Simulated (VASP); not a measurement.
# KSr3 (Pm-3m) in VASP: further runs, part 2 of 2

VASP 6.6.1. Earlier steps stand in the parts before.

### 5 Single point, PBEsol

This run uses another cell than the first one, of 65.20 Å³/atom, 1.120 times its volume.

Input file INCAR:

```
SYSTEM = KSr3
  ALGO = Normal
  EDIFF = 1E-6
  ENCUT = 520
  GGA = PS
  ISIF = 2
  ISMEAR = -1
  LASPH = .True.
  LCHARG = .False.
  LREAL = .False.
  LWAVE = .False.
  NBANDS = 28
  NELM = 100
  PREC = Accurate
  SIGMA = 0.15
```

Input file KPOINTS:

```
k-points
0
Gamma
  4 4 4
  0 0 0
```

Input file POSCAR:

```
KSr3
1.0
    6.3891531771      0.0000000000      0.0000000000
    0.0000000000      6.3891531771      0.0000000000
    0.0000000000      0.0000000000      6.3891531771
K Sr
1 3
Direct
    0.0000000000      0.0000000000      0.0000000000
    0.5000000000      0.0000000000      0.5000000000
    0.0000000000      0.5000000000      0.5000000000
    0.5000000000      0.5000000000      0.0000000000
```

Potentials or basis: VASP PAW PBE potentials, release 64 (K_sv, Sr_sv).

Launch:

```bash
cat potpaw_PBE.64/K_sv/POTCAR potpaw_PBE.64/Sr_sv/POTCAR > POTCAR
mpirun -np 1 vasp_std > vasp.out
```

OUTCAR:

```text
SYSTEM = KSr3
   EDIFF = 1E-6
   ENCUT = 520
   GGA = PS
   ISIF = 2
   ISMEAR = -1
   LASPH = .True.
   LREAL = .False.
   NELM = 100
   PREC = Accurate

 ion  position               nearest neighbor table
   1  0.000  0.000  0.000-
   2  0.500  0.000  0.500-   3 4.52   4 4.52   4 4.52   3 4.52   4 4.52   4 4.52   3 4.52   3 4.52

   3  0.000  0.500  0.500-   2 4.52   4 4.52   4 4.52   2 4.52   2 4.52   4 4.52   4 4.52   2 4.52

   4  0.500  0.500  0.000-   2 4.52   3 4.52   2 4.52   3 4.52   2 4.52   2 4.52   3 4.52   3 4.52

  LATTYP: Found a simple cubic cell.
 ALAT       =     6.3891531771

  Lattice vectors:

 A1 = (   6.3891531771,   0.0000000000,   0.0000000000)
 A2 = (   0.0000000000,   6.3891531771,   0.0000000000)
 A3 = (   0.0000000000,   0.0000000000,   6.3891531771)

Analysis of symmetry for initial positions (statically):
=====================================================================
 Subroutine PRICEL returns:
 Original cell was already a primitive cell.

 Routine SETGRP: Setting up the symmetry group for a
 simple cubic supercell.

 Subroutine GETGRP returns: Found 48 space group operations
 (whereof 48 operations were pure point group operations)
 out of a pool of 48 trial point group operations.

The static configuration has the point symmetry O_h .

Analysis of symmetry for dynamics (positions and initial velocities):
=====================================================================
 Subroutine PRICEL returns:
 Original cell was already a primitive cell.

 Routine SETGRP: Setting up the symmetry group for a
 simple cubic supercell.

 Subroutine GETGRP returns: Found 48 space group operations
 (whereof 48 operations were pure point group operations)
 out of a pool of 48 trial point group operations.

The dynamic configuration has the point symmetry O_h .

 Subroutine INISYM returns: Found 48 space group operations
 (whereof 48 operations are pure point group operations),
 and found     1 'primitive' translations

----------------------------------------------------------------------------------------

                                     Primitive cell

  volume of cell :     260.8134

  direct lattice vectors                    reciprocal lattice vectors
     6.389153177  0.000000000  0.000000000     0.156515265  0.000000000  0.000000000
     0.000000000  6.389153177  0.000000000     0.000000000  0.156515265  0.000000000
     0.000000000  0.000000000  6.389153177     0.000000000  0.000000000  0.156515265

  length of vectors
     6.389153177  6.389153177  6.389153177     0.156515265  0.156515265  0.156515265

  position of ions in fractional coordinates (direct lattice)
     0.000000000  0.000000000  0.000000000
     0.500000000  0.000000000  0.500000000
     0.000000000  0.500000000  0.500000000
     0.500000000  0.500000000  0.000000000

  ion indices of the primitive-cell ions
   primitive index   ion index
                 1           1
                 2           2
                 3           3
                 4           4

----------------------------------------------------------------------------------------

 KPOINTS: k-points

Automatic generation of k-mesh.
 Grid dimensions read from file:
 generate k-points for:    4    4    4

 Generating k-lattice:

  Cartesian coordinates                     Fractional coordinates (reciprocal lattice)
     0.039128816  0.000000000  0.000000000     0.250000000  0.000000000  0.000000000
     0.000000000  0.039128816  0.000000000     0.000000000  0.250000000  0.000000000
     0.000000000  0.000000000  0.039128816     0.000000000  0.000000000  0.250000000

  Length of vectors
     0.039128816  0.039128816  0.039128816

  Shift w.r.t. Gamma in fractional coordinates (k-lattice)
     0.000000000  0.000000000  0.000000000

 Subroutine IBZKPT returns following result:
 ===========================================

 Found     10 irreducible k-points:

 Following reciprocal coordinates:
            Coordinates               Weight
  0.000000  0.000000  0.000000      1.000000
  0.250000  0.000000  0.000000      6.000000
  0.500000  0.000000  0.000000      3.000000
  0.250000  0.250000  0.000000     12.000000
  0.500000  0.250000  0.000000     12.000000
  0.500000  0.500000  0.000000      3.000000
  0.250000  0.250000  0.250000      8.000000
  0.500000  0.250000  0.250000     12.000000
  0.500000  0.500000  0.250000      6.000000
  0.500000  0.500000  0.500000      1.000000
   k-points           NKPTS =     10   k-points in BZ     NKDIM =     10   number of bands    NBANDS=     28
   number of dos      NEDOS =    301   number of ions     NIONS =      4
   total plane-waves  NPLWV = 110592
   dimension x,y,z NGX =    48 NGY =   48 NGZ =   48
   dimension x,y,z NGXF=    96 NGYF=   96 NGZF=   96
   ions per type =               1   3
   NGX,Y,Z   is equivalent  to a cutoff of  12.49, 12.49, 12.49 a.u.
   NGXF,Y,Z  is equivalent  to a cutoff of  24.98, 24.98, 24.98 a.u.
 SYSTEM =  KSr3
   PREC   = accura    normal or accurate (medium, high low for compatibility)
   ISTART =      0    job   : 0-new  1-cont  2-samecut
   ICHARG =      2    charge: 1-file 2-atom 10-const
   ISPIN  =      1    spin polarized calculation?
   LNONCOLLINEAR =      F non collinear calculations
   LSORBIT =      F    spin-orbit coupling
   LASPH  =      T    aspherical Exc in radial PAW
   ENCUT  =  520.0 eV  38.22 Ry    6.18 a.u.  11.88 11.88 11.88*2*pi/ulx,y,z
   NELM   =    100;   NELMIN=  2; NELMDL= -5     # of ELM steps
   EDIFF  = 0.1E-05   stopping-criterion for ELM
   LREAL  =      F    real-space projection
   EDIFFG = 0.1E-04   stopping-criterion for IOM
   NSW    =      0    number of steps for IOM
   IBRION =     -1    ionic relax: 0-MD 1-quasi-New 2-CG
   NFREE  =      0    steps in history (QN), initial steepest desc. (CG)
   ISIF   =      2    stress and relaxation
   ISYM   =      2    0-nonsym 1-usesym 2-fastsym
   POTIM  = 0.5000    time-step for ionic-motion
   TEBEG  =    0.0;   TEEND  =   0.0 temperature during run
   PSTRESS=    0.0 pullay stress
   NELECT =      39.0000    total number of electrons
   NUPDOWN=      -1.0000    fix difference up-down
   EMIN   =  10.00;   EMAX   =-10.00  energy-range for DOS
   EFERMI =   0.00;   METHOD = LEGACY
   ISMEAR =    -1;   SIGMA  =   0.15  broadening in eV -4-tet -1-fermi 0-gaus
   EFERMI_NEDOS =   21; number of points for ismear=-14 and -15
   IALGO  =     38    algorithm
   IMIX   =      4    mixing-type and parameters
     AMIX     =   0.40;   BMIX     =  1.00
     AMIX_MAG =   1.60;   BMIX_MAG =  1.00
  volume/ion in A,a.u.               =      65.20       440.01
  Fermi-wavevector in a.u.,A,eV,Ry     =   0.868933  1.642046 10.273010  0.755045
  Thomas-Fermi vector in A             =   1.987683
   LORBIT       =      0    0 simple, 1 ext, 2 COOP (PROOUT), +10 PAW based schemes
   GGA     = PS    functional components
   LHFCALC =     F    Hartree Fock is set to
   AEXX    =    0.0000 exact exchange contribution
   IVDW    =     0    specifies the selected vdW correction
   LEPSILON=     F    determine dielectric tensor
   LRPA    =     F    only Hartree local field effects (RPA)
 non-spin polarized calculation
  energy-cutoff  :      520.00
  volume of cell :      260.81
 maximum number of plane-waves:      7088
 NGX is ok and might be reduce to    48
   NGX = 23   NGY = 23   NGZ = 23

 number of electron      38.9999998 magnetization

 Free energy of the ion-electron system (eV)
  ---------------------------------------------------
  ext. energy  EPLUGINS =         0.00000000
  ---------------------------------------------------
  free energy    TOTEN  =        -6.24714443 eV

  energy without entropy =       -5.88961868  energy(sigma->0) =       -6.06838156

 E-fermi :   0.6578     XC(G=0):  -6.7116

 val. band max:        0.6557048865   @ k =   0.2500   0.0000   0.0000
 cond. band min:       0.7704596337   @ k =   0.5000   0.2500   0.2500
 fundamental gap:      0.1147547473
 Fermi energy:         0.6578054265

 k-point     1 :       0.0000    0.0000    0.0000
  band No.  band energies     occupation
      1     -36.3208      2.00000
      2     -36.3149      2.00000
      3     -36.3149      2.00000
      4     -30.5740      2.00000
      5     -18.3206      2.00000
      6     -18.3206      2.00000
[... 20 lines left out ...]
     27       3.2176      0.00000
[... 257 lines left out ...]
      6     -18.3257      2.00000
[... 20 lines left out ...]
     27       2.6316      0.00000
     28       3.0299      0.00000

------------------------ aborting loop because EDIFF is reached ----------------------------------------

  FORCE on cell =-STRESS in cart. coord.  units (eV):
  Direction    XX          YY          ZZ          XY          YZ          ZX
  --------------------------------------------------------------------------------------
  -------------------------------------------------------------------------------------
  Total       -1.8435278     -1.8435278     -1.8435278      0.0000000      0.0000000     -0.0000000
  in kB      -11.3247954    -11.3247954    -11.3247954      0.0000000      0.0000000     -0.0000000
  external PRESSURE =     -11.3247954 kB  Pullay stress =       0.0000000 kB

 VOLUME and BASIS-vectors are now :
 -----------------------------------------------------------------------------
  energy-cutoff  :      520.00
  volume of cell :      260.81
      direct lattice vectors                 reciprocal lattice vectors
     6.389153177  0.000000000  0.000000000     0.156515265  0.000000000  0.000000000
     0.000000000  6.389153177  0.000000000     0.000000000  0.156515265  0.000000000
     0.000000000  0.000000000  6.389153177     0.000000000  0.000000000  0.156515265

 POSITION                                       TOTAL-FORCE (eV/Angst)
 -----------------------------------------------------------------------------------
      0.00000      0.00000      0.00000         0.000000      0.000000      0.000000
      3.19458      0.00000      3.19458         0.000000      0.000000      0.000000
      0.00000      3.19458      3.19458         0.000000      0.000000      0.000000
      3.19458      3.19458      0.00000         0.000000      0.000000      0.000000
 -----------------------------------------------------------------------------------
    total drift:                                0.000000     -0.000000     -0.000000

  FREE ENERGIE OF THE ION-ELECTRON SYSTEM (eV)
  ---------------------------------------------------
  free  energy   TOTEN  =        -6.2471444307 eV

  energy  without entropy=       -5.8896186820  energy(sigma->0) =       -6.06838156
```

stdout:

```text
POSCAR found type information on POSCAR K Sr
 POSCAR found :  2 types and       4 ions
 scaLAPACK will be used
 -----------------------------------------------------------------------------
|                                                                             |
|                                                                             |
|     You enforced a specific xc type in the INCAR file but a different       |
|     I HOPE YOU KNOW WHAT YOU ARE DOING!                                     |
|                                                                             |
 -----------------------------------------------------------------------------

 LDA part: xc-table for (Slater+PW92), standard interpolation
 POSCAR, INCAR and KPOINTS ok, starting setup
 FFT: planning ... GRIDC
 FFT: planning ... GRID_SOFT
 FFT: planning ... GRID
 WAVECAR not read
 entering main loop
```

Run time: 52 s. Hardware: 1 thread of Intel Xeon Platinum 8375C at 2.90GHz (Ice Lake), shared host; peak memory 0.34 GiB.

Results:

```yaml
Free_energy: -6.2471 eV
Pressure: -1.1 GPa
```

Caveat: the PAW data sets were made with another functional, which shifts forces and pressure a little.

### 6 The runs side by side

```tsv
cell	gap on the mesh (eV)	pressure (GPa)
a = 6.152 Å, 4 atoms	none	-0.4
a = 6.233 Å, 4 atoms	none	-0.7
a = 6.312 Å, 4 atoms	none	-0.9
a = 6.389 Å, 4 atoms	none	-1.1
```

Alike in all rows: task single point; level PBEsol; potentials or basis VASP PAW PBE potentials, release 64 (K_sv, Sr_sv); no spin polarisation; k mesh 4 × 4 × 4; cutoff (eV) 520; smearing fermi-dirac 0.15 eV.

Caveats: the PAW data sets were made with another functional, which shifts forces and pressure a little.

Total energies depend on the potentials used, so only differences within one code and one set of settings carry meaning.
